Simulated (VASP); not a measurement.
# Li2H2SO5 (P2_1) in VASP: electric field gradients with LDA

Aim: the electric field gradients of Li2H2SO5 with LDA.

Program: VASP 6.6.1. These are calculated values, not measurements. Logs are shortened: lines on timing, memory, paths and dates and some standing lists are left out, and cuts for length are marked.

## (1) The cell of the first run

Symmetry: P2_1, No. 4, monoclinic system. Conventional cell: a = 5.352 Å, b = 4.660 Å, c = 7.996 Å, α = 90.00°, β = 106.71°, γ = 90.00°. Within 2.0 Å of S (site symmetry 1) lie 4 O at 1.47 to 1.48 Å. Within 1.3 Å of O (site symmetry 1) lie 2 H at 0.99 to 1.00 Å. Within 2.0 Å of O (site symmetry 1) lie 1 S at 1.48 Å and 2 Li at 1.92 to 1.93 Å. Within 2.0 Å of O (site symmetry 1) lie 1 S at 1.48 Å and 2 Li at 1.90 to 1.91 Å. O (site symmetry 1) has 1 S at 1.48 Å and 2 Li at 1.88 Å within 2.0 Å. O (site symmetry 1) has 1 S at 1.47 Å and 1 H at 1.79 Å and 1 Li at 1.87 Å within 2.0 Å. Within 2.6 Å of Li (site symmetry 1) lie 4 O at 1.88 to 1.92 Å and 2 H at 2.37 to 2.53 Å. Li (site symmetry 1) has 4 O at 1.87 to 1.93 Å within 2.5 Å.

## (2) Electric field gradients, LDA

Input file INCAR:

```
SYSTEM = Li2H2SO5
PREC     = Accurate       ! precision mode
ENCUT    = 520            ! plane-wave cutoff, eV
EDIFF    = 1E-8           ! SCF threshold, eV
ISMEAR   = 0              ! smearing method
SIGMA    = 0.01           ! smearing width, eV
LREAL    = Auto         
LASPH    = .True.         ! aspherical terms in the spheres
NELM     = 100            ! most SCF steps
ALGO     = Normal         ! electronic algorithm
ISIF     = 2              ! what is computed and relaxed
LWAVE    = .False.        ! write WAVECAR
LCHARG   = .False.        ! write CHGCAR
LEFG     = .True.       
NBANDS   = 60             ! bands
```

Input file KPOINTS:

```
regular mesh
0
Gamma
  4 4 3
  0 0 0
```

Input file POSCAR:

```
Li2H2SO5
1.0
    5.3523262918      0.0000000000      0.0332815972
    0.0000000000      4.6604753726      0.0000000000
   -2.3467335120      0.0000000000      7.6433694539
S O Li H
2 10 4 4
Direct
    0.7127980880      0.5056299883      0.7916212534
    0.2872019120      0.0056299883      0.2083787466
    0.0807069005      0.9466046343      0.5819755950
    0.9192930995      0.4466046343      0.4180244050
    0.6876351726      0.1893200689      0.7909709699
    0.3123648274      0.6893200689      0.2090290301
    0.6071976798      0.6252202130      0.9289375684
    0.3928023202      0.1252202130      0.0710624316
    0.5596407818      0.6164269477      0.6195004562
    0.4403592182      0.1164269477      0.3804995438
    0.9871114423      0.5926325632      0.8245592678
    0.0128885577      0.0926325632      0.1754407322
    0.4372004770      0.9960411119      0.6045800351
    0.5627995230      0.4960411119      0.3954199649
    0.6962368457      1.0063287067      0.0086507678
    0.3037631543      0.5063287067      0.9913492322
    0.9921150943      0.1324355819      0.5362379231
    0.0078849057      0.6324355819      0.4637620769
    0.0240571758      0.8745601841      0.6822623602
    0.9759428242      0.3745601841      0.3177376398
```

Potentials or basis: VASP PAW LDA potentials, release 64 (S, O, Li_sv, H).

On the command line:

```sh
$ cat potpaw_LDA.64/S/POTCAR potpaw_LDA.64/O/POTCAR potpaw_LDA.64/Li_sv/POTCAR potpaw_LDA.64/H/POTCAR > POTCAR
$ mpirun -np 1 vasp_std > vasp.out
```

OUTCAR:

```text
SYSTEM = Li2H2SO5
   PREC = Accurate
   ENCUT = 520
   EDIFF = 1E-8
   ISMEAR = 0
   LREAL = Auto
   LASPH = .True.
   NELM = 100
   ISIF = 2

 ion  position               nearest neighbor table
   1  0.713  0.506  0.792-  11 1.47   9 1.48   5 1.48   7 1.48
   2  0.287  0.006  0.208-  12 1.47  10 1.48   6 1.48   8 1.48
   3  0.081  0.947  0.582-  19 0.99  17 1.00  13 1.88
   4  0.919  0.447  0.418-  20 0.99  18 1.00  14 1.88
   5  0.688  0.189  0.791-   1 1.48  13 1.92  15 1.93
   6  0.312  0.689  0.209-   2 1.48  14 1.92  16 1.93
   7  0.607  0.625  0.929-   1 1.48  15 1.90  16 1.91
   8  0.393  0.125  0.071-   2 1.48  16 1.90  15 1.91
   9  0.560  0.616  0.620-   1 1.48  13 1.88  14 1.88
  10  0.440  0.116  0.380-   2 1.48  14 1.88  13 1.88
  11  0.987  0.593  0.825-   1 1.47  16 1.87
  12  0.013  0.093  0.175-   2 1.47  15 1.87
  13  0.437  0.996  0.605-   3 1.88   9 1.88  10 1.88   5 1.92
  14  0.563  0.496  0.395-   4 1.88  10 1.88   9 1.88   6 1.92
  15  0.696  0.006  0.009-  12 1.87   7 1.90   8 1.91   5 1.93
  16  0.304  0.506  0.991-  11 1.87   8 1.90   7 1.91   6 1.93
  17  0.992  0.132  0.536-   3 1.00
  18  0.008  0.632  0.464-   4 1.00
  19  0.024  0.875  0.682-   3 0.99
  20  0.976  0.375  0.318-   4 0.99

  LATTYP: Found a simple monoclinic cell.
 ALAT       =     5.3524297659
 B/A-ratio  =     0.8707214436
 C/A-ratio  =     1.4938102911
 COS(beta)  =    -0.2875563987

  Lattice vectors:

 A1 = (   5.3523262918,   0.0000000000,   0.0332815972)
 A2 = (   0.0000000000,   4.6604753726,   0.0000000000)
 A3 = (  -2.3467335120,   0.0000000000,   7.6433694539)

Analysis of symmetry for initial positions (statically):
=====================================================================
 Subroutine PRICEL returns:
 Original cell was already a primitive cell.

 Routine SETGRP: Setting up the symmetry group for a
 simple monoclinic supercell.

 Subroutine GETGRP returns: Found  2 space group operations
 (whereof  1 operations were pure point group operations)
 out of a pool of  4 trial point group operations.

The static configuration has the point symmetry C_1 .
 The point group associated with its full space group is C_2 .

Analysis of symmetry for dynamics (positions and initial velocities):
=====================================================================
 Subroutine PRICEL returns:
 Original cell was already a primitive cell.

 Routine SETGRP: Setting up the symmetry group for a
 simple monoclinic supercell.

 Subroutine GETGRP returns: Found  2 space group operations
 (whereof  1 operations were pure point group operations)
 out of a pool of  4 trial point group operations.

The dynamic configuration has the point symmetry C_1 .
 The point group associated with its full space group is C_2 .

 Subroutine INISYM returns: Found  2 space group operations
 (whereof  1 operations are pure point group operations),
 and found     1 'primitive' translations

----------------------------------------------------------------------------------------

                                     Primitive cell

  volume of cell :     191.0231

  direct lattice vectors                    reciprocal lattice vectors
     5.352326292  0.000000000  0.033281597     0.186478632  0.000000000  0.057254285
     0.000000000  4.660475373  0.000000000     0.000000000  0.214570386  0.000000000
    -2.346733512  0.000000000  7.643369454    -0.000811986  0.000000000  0.130583049

  length of vectors
     5.352429766  4.660475373  7.995514667     0.195070073  0.214570386  0.130585573

  position of ions in fractional coordinates (direct lattice)
     0.712798088  0.505629988  0.791621253
     0.287201912  0.005629988  0.208378747
     0.080706900  0.946604634  0.581975595
     0.919293100  0.446604634  0.418024405
     0.687635173  0.189320069  0.790970970
     0.312364827  0.689320069  0.209029030
[... 12 lines left out ...]
     0.024057176  0.874560184  0.682262360
     0.975942824  0.374560184  0.317737640

  ion indices of the primitive-cell ions
   primitive index   ion index
                 1           1
                 2           2
                 3           3
                 4           4
                 5           5
                 6           6
[... 12 lines left out ...]
                19          19
                20          20

----------------------------------------------------------------------------------------

 KPOINTS: regular mesh

Automatic generation of k-mesh.
 Grid dimensions read from file:
[... 56 lines left out ...]
   LNONCOLLINEAR =      F non collinear calculations
   LSORBIT =      F    spin-orbit coupling
   LASPH  =      T    aspherical Exc in radial PAW
   ENCUT  =  520.0 eV  38.22 Ry    6.18 a.u.   9.95  8.67 14.87*2*pi/ulx,y,z
   NELM   =    100;   NELMIN=  2; NELMDL= -5     # of ELM steps
   EDIFF  = 0.1E-07   stopping-criterion for ELM
   LREAL  =      T    real-space projection
   EDIFFG = 0.1E-06   stopping-criterion for IOM
   NSW    =      0    number of steps for IOM
   IBRION =     -1    ionic relax: 0-MD 1-quasi-New 2-CG
   NFREE  =      0    steps in history (QN), initial steepest desc. (CG)
   ISIF   =      2    stress and relaxation
   ISYM   =      2    0-nonsym 1-usesym 2-fastsym
   POTIM  = 0.5000    time-step for ionic-motion
   TEBEG  =    0.0;   TEEND  =   0.0 temperature during run
   PSTRESS=    0.0 pullay stress
   NELECT =      88.0000    total number of electrons
   NUPDOWN=      -1.0000    fix difference up-down
   EMIN   =  10.00;   EMAX   =-10.00  energy-range for DOS
   EFERMI =   0.00;   METHOD = LEGACY
   ISMEAR =     0;   SIGMA  =   0.01  broadening in eV -4-tet -1-fermi 0-gaus
   EFERMI_NEDOS =   21; number of points for ismear=-14 and -15
   IALGO  =     38    algorithm
   IMIX   =      4    mixing-type and parameters
     AMIX     =   0.40;   BMIX     =  1.00
     AMIX_MAG =   1.60;   BMIX_MAG =  1.00
  volume/ion in A,a.u.               =       9.55        64.45
  Fermi-wavevector in a.u.,A,eV,Ry     =   1.264369  2.389310 21.750656  1.598628
  Thomas-Fermi vector in A             =   2.397677
   LORBIT       =      0    0 simple, 1 ext, 2 COOP (PROOUT), +10 PAW based schemes
   GGA     = CA    functional components
   LHFCALC =     F    Hartree Fock is set to
   AEXX    =    0.0000 exact exchange contribution
   IVDW    =     0    specifies the selected vdW correction
   LEPSILON=     F    determine dielectric tensor
   LRPA    =     F    only Hartree local field effects (RPA)
 non-spin polarized calculation
 Gauss-broadening in eV      SIGMA  =   0.01
  energy-cutoff  :      520.00
  volume of cell :      191.02
 maximum number of plane-waves:      5174
   NGX = 19   NGY = 17   NGZ = 29

 number of electron      88.0000019 magnetization

 Free energy of the ion-electron system (eV)
  ---------------------------------------------------
  ext. energy  EPLUGINS =         0.00000000
  ---------------------------------------------------
  free energy    TOTEN  =      -122.97711280 eV

  energy without entropy =     -122.97711280  energy(sigma->0) =     -122.97711280

 E-fermi :  -0.1614     XC(G=0):  -9.7138

 val. band max:       -0.2237106039   @ k =   0.0000   0.5000   0.0000
 cond. band min:       5.7421361925   @ k =   0.0000   0.0000   0.0000
 fundamental gap:      5.9658467965
 Fermi energy:        -0.1614373402

 k-point     1 :       0.0000    0.0000    0.0000
  band No.  band energies     occupation
      1     -40.9967      2.00000
      2     -40.9862      2.00000
      3     -40.8563      2.00000
      4     -40.8437      2.00000
      5     -22.8582      2.00000
      6     -22.8083      2.00000
[... 1228 lines left out ...]
     55      10.2017      0.00000
     56      10.2017      0.00000
 [bands above 56 left out]

------------------------ aborting loop because EDIFF is reached ----------------------------------------

  FORCE on cell =-STRESS in cart. coord.  units (eV):
  Direction    XX          YY          ZZ          XY          YZ          ZX
  --------------------------------------------------------------------------------------
  -------------------------------------------------------------------------------------
  Total       -1.2562882     -1.1006494     -1.1698494      0.0000000      0.0000000     -0.0773521
  in kB      -10.5369242     -9.2315279     -9.8119327      0.0000000      0.0000000     -0.6487791
  external PRESSURE =      -9.8601283 kB  Pullay stress =       0.0000000 kB

 VOLUME and BASIS-vectors are now :
 -----------------------------------------------------------------------------
  energy-cutoff  :      520.00
  volume of cell :      191.02
      direct lattice vectors                 reciprocal lattice vectors
     5.352326292  0.000000000  0.033281597     0.186478632  0.000000000  0.057254285
     0.000000000  4.660475373  0.000000000     0.000000000  0.214570386  0.000000000
    -2.346733512  0.000000000  7.643369454    -0.000811986  0.000000000  0.130583049

 POSITION                                       TOTAL-FORCE (eV/Angst)
 -----------------------------------------------------------------------------------
      1.95740      2.35648      6.07438         0.003740      0.015009     -0.021926
      1.04819      0.02624      1.60227        -0.003740      0.015009      0.021926
     -0.93377      4.41163      4.45094         0.078432     -0.048839     -0.047674
      3.93936      2.08139      3.22571        -0.078432     -0.048839      0.047674
      1.82425      0.88232      6.06857         0.027243      0.250743     -0.001417
      1.18134      3.21256      1.60808        -0.027243      0.250743      0.001417
[... 12 lines left out ...]
     -1.47233      4.07587      5.21558        -0.057167     -0.076127      0.114144
      4.47792      1.74563      2.46107         0.057167     -0.076127     -0.114144
 -----------------------------------------------------------------------------------
    total drift:                                0.000001      0.005670     -0.000002

  FREE ENERGIE OF THE ION-ELECTRON SYSTEM (eV)
  ---------------------------------------------------
  free  energy   TOTEN  =      -122.9771127996 eV

  energy  without entropy=     -122.9771127996  energy(sigma->0) =     -122.97711280

 Electric field gradients (V/A^2)
---------------------------------------------------------------------
 ion       V_xx      V_yy      V_zz      V_xy      V_xz      V_yz
---------------------------------------------------------------------
   1      -3.878     1.436     2.442    -2.793    -1.002    -0.253
   2      -3.878     1.436     2.442     2.793    -1.002     0.253
   3     -40.299    29.575    10.725   -24.103   -53.220   -84.074
   4     -40.299    29.575    10.725    24.103   -53.220    84.074
   5     -64.029   124.606   -60.577    23.461     1.105     2.597
   6     -64.029   124.606   -60.577   -23.461     1.105    -2.597
[... 12 lines left out ...]
  19      -1.538   -10.971    12.508     7.831   -21.213   -12.902
  20      -1.538   -10.971    12.508    -7.831   -21.213    12.902
---------------------------------------------------------------------

 Electric field gradients after diagonalization (V/A^2)
 (convention: |V_zz| > |V_xx| > |V_yy|)
----------------------------------------------------------------------
 ion       V_xx      V_yy      V_zz     asymmetry (V_yy - V_xx)/ V_zz
----------------------------------------------------------------------
   1       2.770     2.442    -5.212       0.063
   2       2.770     2.442    -5.212       0.063
   3     107.120     2.854  -109.974       0.948
   4     107.120     2.854  -109.974       0.948
   5     -66.999   -60.521   127.520       0.051
   6     -66.999   -60.521   127.520       0.051
[... 12 lines left out ...]
  19     -17.692   -15.291    32.983       0.073
  20     -17.692   -15.291    32.983       0.073
----------------------------------------------------------------------

           NMR quadrupolar parameters

 Cq : quadrupolar parameter    Cq=e*Q*V_zz/h
 eta: asymmetry parameters     (V_yy - V_xx)/ V_zz
 Q  : nuclear electric quadrupole moment in mb (millibarn)
----------------------------------------------------------------------
 ion       Cq(MHz)       eta       Q (mb)
----------------------------------------------------------------------
   1      -0.013       0.063       1.000
   2      -0.013       0.063       1.000
   3      -0.266       0.948       1.000
   4      -0.266       0.948       1.000
   5       0.308       0.051       1.000
   6       0.308       0.051       1.000
[... 12 lines left out ...]
  19       0.080       0.073       1.000
  20       0.080       0.073       1.000
----------------------------------------------------------------------
```

It took 5.2 min on 1 thread of Intel Xeon Platinum 8259CL at 2.50GHz (Skylake/Cascade Lake), shared host; peak memory 0.32 GiB.

What came out:

| Quantity | Value |
| --- | --- |
| Free energy | -122.9771 eV |
| Largest force | 0.277 eV/Å |
| Band gap on the k mesh | 5.97 eV (least direct gap 5.98 eV) |
| Largest electric field gradient by atom | S -5.2; O -110.0, +127.5, +128.1, +128.4, +126.4 (each value once); Li -0.7, -0.4 (each value once); H +28.9, +33.0 (each value once) V/Å² |

Forces in eV/Å, atoms in the order of the input:
```
S    0.004  0.015 -0.022
S   -0.004  0.015  0.022
O    0.078 -0.049 -0.048
O   -0.078 -0.049  0.048
O    0.027  0.251 -0.001
O   -0.027  0.251  0.001
O    0.156 -0.099 -0.183
O   -0.156 -0.099  0.183
O    0.082 -0.099  0.246
O   -0.082 -0.099 -0.246
O   -0.249 -0.067 -0.048
O    0.249 -0.067  0.048
Li   0.001  0.002 -0.008
Li  -0.001  0.002  0.008
Li  -0.003 -0.002  0.001
Li   0.003 -0.002 -0.001
H   -0.032  0.125 -0.076
H    0.032  0.125  0.076
H   -0.057 -0.076  0.114
H    0.057 -0.076 -0.114
```

Electric field gradients, principal values (V/Å²):
```csv
atom,least,middle,greatest (by size)
1 S,2.442,2.770,-5.212
2 S,2.442,2.770,-5.212
3 O,2.854,107.120,-109.974
4 O,2.854,107.120,-109.974
5 O,-60.521,-66.999,127.520
6 O,-60.521,-66.999,127.520
7 O,-61.282,-66.821,128.103
8 O,-61.282,-66.821,128.103
9 O,-58.709,-69.652,128.360
10 O,-58.709,-69.652,128.360
11 O,-54.735,-71.714,126.449
12 O,-54.735,-71.714,126.449
13 Li,0.193,0.476,-0.668
14 Li,0.193,0.476,-0.668
15 Li,0.078,0.324,-0.402
16 Li,0.078,0.324,-0.402
17 H,-12.809,-16.132,28.941
18 H,-12.809,-16.132,28.941
19 H,-15.291,-17.692,32.983
20 H,-15.291,-17.692,32.983
```

Caveat: the cutoff is under 1.25 times the usual one of these potentials, so pressure, stress and relaxed cells hold a basis-set (Pulay) error; without QUAD_EFG the Cq values of the log hold for a quadrupole moment of 1 mb, not for the nuclei. A k mesh can miss the band edges.
